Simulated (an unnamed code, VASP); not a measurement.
# Cross-check of SnS2 between VASP and the unnamed code, part 3 of 3

Wanted: the spread between two codes on one cell, functional and k mesh. The cell is taken from a series of runs on this material, whose earlier steps may have relaxed, scaled, displaced or heated it; both programs get it as it stands.

VASP 6.6.1 and the unnamed code.

So far: The starting structure; the unnamed code: zone-centre phonons, PBEsol; VASP: zone-centre phonons, PBEsol.

## Step 3: VASP: zone-centre phonons, PBEsol (continued)

Level of this step: PBEsol; plane waves and PAW (Sn_d, S) (VASP).

Numbers of over 12 decimals in the logs are rounded to 6 here.

OUTCAR, selected parts (step 3):

```text
ion  position               nearest neighbor table
   1  0.333  0.667  0.625-   3 2.57   3 2.57   3 2.57   6 2.57   6 2.57   6 2.57
   2  0.667  0.333  0.125-   4 2.57   4 2.57   4 2.57   5 2.57   5 2.57   5 2.57
   3  0.667  0.333  0.746-   1 2.57   1 2.57   1 2.57
   4  0.333  0.667  0.246-   2 2.57   2 2.57   2 2.57
   5  0.000  0.000  0.004-   2 2.57   2 2.57   2 2.57
   6  0.000  0.000  0.504-   1 2.57   1 2.57   1 2.57

  LATTYP: Found a hexagonal cell.
 ALAT       =     3.6511134247
 C/A-ratio  =     3.3320867124

 Subroutine GETGRP returns: Found 12 space group operations
 (whereof  6 operations were pure point group operations)

The static configuration has the point symmetry C_3v.
 The point group associated with its full space group is C_6v.

 Found     24 irreducible k-points:

   k-points           NKPTS =     24   k-points in BZ     NKDIM =     24   number of bands    NBANDS=     32

   dimension x,y,z NGX =    28 NGY =   28 NGZ =   90
   dimension x,y,z NGXF=    56 NGYF=   56 NGZF=  180

   ENCUT  =  500.0 eV  36.75 Ry    6.06 a.u.   6.66  6.66 22.18*2*pi/ulx,y,z

   NELECT =      52.0000    total number of electrons

 k-points in reciprocal lattice and weights: Automatic mesh
   0.00000000  0.00000000  0.00000000       0.006
   0.11111111  0.00000000  0.00000000       0.037
   0.22222222  0.00000000  0.00000000       0.037
   0.33333333  0.00000000  0.00000000       0.037
   0.44444444  0.00000000  0.00000000       0.037
   0.11111111  0.11111111  0.00000000       0.037
   0.22222222  0.11111111  0.00000000       0.074
   0.33333333  0.11111111  0.00000000       0.074
   0.44444444  0.11111111  0.00000000       0.037
[...]
0.33333333  0.22222222  0.50000000       0.074
   0.33333333  0.33333333  0.50000000       0.012

 average (electrostatic) potential at core
       1-101.9555       2-101.9555       3 -86.2212       4 -86.2212       5 -86.2237
       6 -86.2237

  Total       -0.0674188     -0.0674188     -0.0474123     -0.0000000     -0.0000000      0.0000000
  in kB       -0.7690747     -0.7690747     -0.5408527     -0.0000000     -0.0000000      0.0000000
  external PRESSURE =      -0.6930007 kB  Pullay stress =       0.0000000 kB

  energy-cutoff  :      500.00
  volume of cell :      140.45
      direct lattice vectors                 reciprocal lattice vectors
     3.651113425  0.000000000  0.000000000     0.273889053  0.158129919  0.000000000
    -1.825556712  3.161956978  0.000000000     0.000000000  0.316259837  0.000000000
     0.000000000  0.000000000 12.165826528     0.000000000  0.000000000  0.082197457

 POSITION                                       TOTAL-FORCE (eV/Angst)
[...]
1.82556      1.05399      1.52096        -0.000000      0.000000     -0.000038
      1.82556      1.05399      9.07724        -0.000000      0.000000      0.000844
      0.00000      2.10797      2.99433         0.000000     -0.000000      0.000844
      0.00000      0.00000      0.04691         0.000000      0.000000     -0.000806
      0.00000      0.00000      6.12983        -0.000000      0.000000     -0.000806
 -----------------------------------------------------------------------------------
    total drift:                               -0.000000     -0.000001     -0.000167

 Eigenvectors and eigenvalues of the dynamical matrix
 ----------------------------------------------------

   1 f  =   10.570992 THz    66.419501 2PiTHz  352.610334 cm-1    43.718090 meV
             X         Y         Z           dx          dy          dz
      0.000000  2.107971  7.603877     0.000000    0.000000   -0.417336
      1.825557  1.053986  1.520964    -0.000000    0.000000    0.417336
      1.825557  1.053986  9.077244     0.000000    0.000000    0.404190
      0.000000  2.107971  2.994331     0.000000    0.000000   -0.404190
      0.000000  0.000000  0.046915     0.000000   -0.000000   -0.403064
      0.000000  0.000000  6.129828    -0.000000   -0.000000    0.403064

   2 f  =   10.195516 THz    64.060318 2PiTHz  340.085814 cm-1    42.165248 meV
             X         Y         Z           dx          dy          dz
      0.000000  2.107971  7.603877    -0.000000    0.000000    0.418623
      1.825557  1.053986  1.520964    -0.000000    0.000000    0.418623
      1.825557  1.053986  9.077244    -0.000000   -0.000000   -0.409130
      0.000000  2.107971  2.994331    -0.000000   -0.000000   -0.409130
      0.000000  0.000000  0.046915     0.000000   -0.000000   -0.396696
      0.000000  0.000000  6.129828     0.000000   -0.000000   -0.396696

   3 f  =    9.174872 THz    57.647419 2PiTHz  306.040776 cm-1    37.944203 meV
             X         Y         Z           dx          dy          dz
      0.000000  2.107971  7.603877    -0.000000    0.000000   -0.000113
      1.825557  1.053986  1.520964    -0.000000    0.000000    0.000113
      1.825557  1.053986  9.077244    -0.000000    0.000000   -0.499361
      0.000000  2.107971  2.994331    -0.000000   -0.000000    0.499361
      0.000000  0.000000  0.046915     0.000000    0.000000   -0.500639
      0.000000  0.000000  6.129828     0.000000    0.000000    0.500639

   4 f  =    9.093472 THz    57.135969 2PiTHz  303.325570 cm-1    37.607561 meV
             X         Y         Z           dx          dy          dz
      0.000000  2.107971  7.603877    -0.000000   -0.000000   -0.005281
      1.825557  1.053986  1.520964     0.000000    0.000000   -0.005281
      1.825557  1.053986  9.077244    -0.000000   -0.000000   -0.494990
      0.000000  2.107971  2.994331     0.000000    0.000000   -0.494990
      0.000000  0.000000  0.046915    -0.000000   -0.000000    0.504932
      0.000000  0.000000  6.129828     0.000000    0.000000    0.504932

   5 f  =    6.195903 THz    38.930004 2PiTHz  206.673065 cm-1    25.624183 meV
             X         Y         Z           dx          dy          dz
      0.000000  2.107971  7.603877     0.252217    0.316184    0.000000
      1.825557  1.053986  1.520964    -0.252217   -0.316184   -0.000000
      1.825557  1.053986  9.077244    -0.293006   -0.367318    0.000000
      0.000000  2.107971  2.994331     0.293006    0.367318   -0.000000
      0.000000  0.000000  0.046915     0.212058    0.265840    0.000000
      0.000000  0.000000  6.129828    -0.212058   -0.265840    0.000000

   6 f  =    6.195903 THz    38.930004 2PiTHz  206.673065 cm-1    25.624183 meV
             X         Y         Z           dx          dy          dz
      0.000000  2.107971  7.603877    -0.316184    0.252217   -0.000000
      1.825557  1.053986  1.520964     0.316184   -0.252217   -0.000000
      1.825557  1.053986  9.077244     0.367318   -0.293006   -0.000000
      0.000000  2.107971  2.994331    -0.367318    0.293006   -0.000000
      0.000000  0.000000  0.046915    -0.265840    0.212058   -0.000000
      0.000000  0.000000  6.129828     0.265840   -0.212058   -0.000000

   7 f  =    6.084187 THz    38.228076 2PiTHz  202.946643 cm-1    25.162165 meV
             X         Y         Z           dx          dy          dz
      0.000000  2.107971  7.603877    -0.259574   -0.325404   -0.000000
      1.825557  1.053986  1.520964    -0.259574   -0.325404   -0.000000
      1.825557  1.053986  9.077244     0.281507    0.352900    0.000000
      0.000000  2.107971  2.994331     0.281507    0.352900   -0.000000
      0.000000  0.000000  0.046915     0.218659    0.274112   -0.000000
      0.000000  0.000000  6.129828     0.218659    0.274112   -0.000000

   8 f  =    6.084187 THz    38.228076 2PiTHz  202.946643 cm-1    25.162165 meV
             X         Y         Z           dx          dy          dz
      0.000000  2.107971  7.603877     0.325404   -0.259574    0.000000
      1.825557  1.053986  1.520964     0.325404   -0.259574   -0.000000
      1.825557  1.053986  9.077244    -0.352900    0.281507   -0.000000
      0.000000  2.107971  2.994331    -0.352900    0.281507   -0.000000
      0.000000  0.000000  0.046915    -0.274112    0.218659   -0.000000
      0.000000  0.000000  6.129828    -0.274112    0.218659    0.000000

   9 f  =    5.898117 THz    37.058960 2PiTHz  196.739997 cm-1    24.392640 meV
             X         Y         Z           dx          dy          dz
      0.000000  2.107971  7.603877     0.026555    0.033289    0.000000
      1.825557  1.053986  1.520964     0.026555    0.033289   -0.000000
      1.825557  1.053986  9.077244     0.285015    0.357292   -0.000000
      0.000000  2.107971  2.994331     0.285015    0.357292    0.000000
      0.000000  0.000000  0.046915    -0.335412   -0.420470    0.000000
      0.000000  0.000000  6.129828    -0.335412   -0.420470    0.000000

  10 f  =    5.898117 THz    37.058960 2PiTHz  196.739997 cm-1    24.392640 meV
             X         Y         Z           dx          dy          dz
      0.000000  2.107971  7.603877     0.033289   -0.026555    0.000000
      1.825557  1.053986  1.520964     0.033289   -0.026555   -0.000000
      1.825557  1.053986  9.077244     0.357292   -0.285015    0.000000
      0.000000  2.107971  2.994331     0.357292   -0.285015    0.000000
      0.000000  0.000000  0.046915    -0.420470    0.335412    0.000000
      0.000000  0.000000  6.129828    -0.420470    0.335412    0.000000

  11 f  =    5.743893 THz    36.089946 2PiTHz  191.595656 cm-1    23.754823 meV
             X         Y         Z           dx          dy          dz
      0.000000  2.107971  7.603877    -0.036796   -0.046128   -0.000000
      1.825557  1.053986  1.520964     0.036796    0.046128    0.000000
      1.825557  1.053986  9.077244    -0.277969   -0.348468   -0.000000
      0.000000  2.107971  2.994331     0.277969    0.348468    0.000000
      0.000000  0.000000  0.046915    -0.340314   -0.426624   -0.000000
      0.000000  0.000000  6.129828     0.340314    0.426624   -0.000000

  12 f  =    5.743893 THz    36.089946 2PiTHz  191.595656 cm-1    23.754823 meV
             X         Y         Z           dx          dy          dz
      0.000000  2.107971  7.603877     0.046128   -0.036796    0.000000
      1.825557  1.053986  1.520964    -0.046128    0.036796    0.000000
      1.825557  1.053986  9.077244     0.348468   -0.277969    0.000000
      0.000000  2.107971  2.994331    -0.348468    0.277969   -0.000000
      0.000000  0.000000  0.046915     0.426624   -0.340314    0.000000
      0.000000  0.000000  6.129828    -0.426624    0.340314    0.000000

  13 f  =    0.795026 THz     4.995294 2PiTHz   26.519204 cm-1     3.287961 meV
             X         Y         Z           dx          dy          dz
      0.000000  2.107971  7.603877    -0.000000    0.000000    0.570815
      1.825557  1.053986  1.520964     0.000000    0.000000   -0.570815
      1.825557  1.053986  9.077244    -0.000000    0.000000    0.295414
      0.000000  2.107971  2.994331     0.000000    0.000000   -0.295414
      0.000000  0.000000  0.046915     0.000000    0.000000   -0.294788
      0.000000  0.000000  6.129828    -0.000000    0.000000    0.294788
    [... 43 further lines ...]
      0.000000  0.000000  0.046915    -0.291108    0.054874   -0.000000
      0.000000  0.000000  6.129828    -0.291108    0.054874   -0.000000

 ELASTIC MODULI CONTR FROM IONIC RELAXATION (kBar)
 Direction    XX          YY          ZZ          XY          YZ          ZX
 --------------------------------------------------------------------------------
 XX        -204.1936   -195.0178   -450.1130     -0.0000     -0.0000     -0.0000
 YY        -195.0178   -204.1936   -450.1130     -0.0000      0.0000     -0.0000
 ZZ        -450.1130   -450.1130  -1015.1058     -0.0000     -0.0000     -0.0000
 XY          -0.0000     -0.0000     -0.0000     -4.5879      0.0000     -0.0000
 YZ          -0.0000     -0.0000     -0.0000      0.0000   -292.1940     -0.0000
 ZX          -0.0000     -0.0000     -0.0000     -0.0000     -0.0000   -442.9611
 --------------------------------------------------------------------------------
```

## Step 4: Comparison

Known differences besides the potentials themselves: fixed occupations in the unnamed code, narrow Gaussian smearing in VASP; the cutoff is 420 eV in the unnamed code and 500 eV in VASP; the unnamed code makes its cores anew for this functional, VASP keeps those of its PBE data sets. Total energies have different zeros and are not compared.

The two programs side by side:

| quantity | unnamed code | VASP | difference |
| --- | --- | --- | --- |
| optical mode 1 to 2 (cm⁻¹) | 19.3 | 18.5 | +0.8 |
| optical mode 3 (cm⁻¹) | 26.8 | 26.5 | +0.3 |
| optical mode 4 to 5 (cm⁻¹) | 192.7 | 191.6 | +0.57 % |
| optical mode 6 to 7 (cm⁻¹) | 196.7 | 196.7 | -0.05 % |
| optical mode 8 to 9 (cm⁻¹) | 204.3 | 202.9 | +0.67 % |
| optical mode 10 to 11 (cm⁻¹) | 208.0 | 206.7 | +0.64 % |
| optical mode 12 (cm⁻¹) | 302.9 | 303.3 | -0.13 % |
| optical mode 13 (cm⁻¹) | 303.4 | 306.0 | -0.86 % |
| optical mode 14 (cm⁻¹) | 339.4 | 340.1 | -0.20 % |
| optical mode 15 (cm⁻¹) | 351.1 | 352.6 | -0.42 % |

Modes are paired by rising frequency, not by their patterns, so a pair may set unlike modes beside each other; they are those without the splitting of longitudinal modes.

## Step 5: Outcome

```yaml
r_m_s_difference_of_the_optical_zone_centre_modes_each_program_s_sorted_by_frequency_zone_centre_phonons_pbesol: 1.2 cm⁻¹
difference_in_optical_mode_13_zone_centre_phonons_pbesol: -0.9 %
```

The r.m.s. difference of the optical zone-centre modes, each program's sorted by frequency is 1.2 cm⁻¹ (zone-centre phonons, PBEsol). Among the rows given in per cent, the largest difference of the zone-centre phonons, PBEsol pair is in optical mode 13, -0.9 %. Such differences can come from data sets, numerical settings and the points named under the comparisons, not from the functional's error against experiment.

What the underlying runs cost (PBEsol, SnS2, 6 atoms, k-mesh 9×9×2), on shared hosts:

| program | run | cutoff | supercell | hardware | wall time |
| --- | --- | --- | --- | --- | --- |
| VASP | DFPT phonons | 500 eV | – | 2 MPI ranks of Intel Xeon Platinum 8488C (Sapphire Rapids) | not given |
| unnamed code | finite-displacement phonons | 420 eV | 1×1×1 | 8 threads of Intel Xeon at 2.70GHz | 20 s |

[Lines on the potential files, build, host, timing and source positions are cut from VASP's logs without a mark.]

[Logs are printed without paths, hosts, clocks, repeated set-up lines and the standing remarks that a program may print on its own settings, such as how far it seeks lower states.]

[Hosts, paths, dates, database ids (printed as entryN), source tags and the programs' standing remarks are cut or masked in the printed files.]

[VASP runs that did not converge can be left out without a line of their own.]
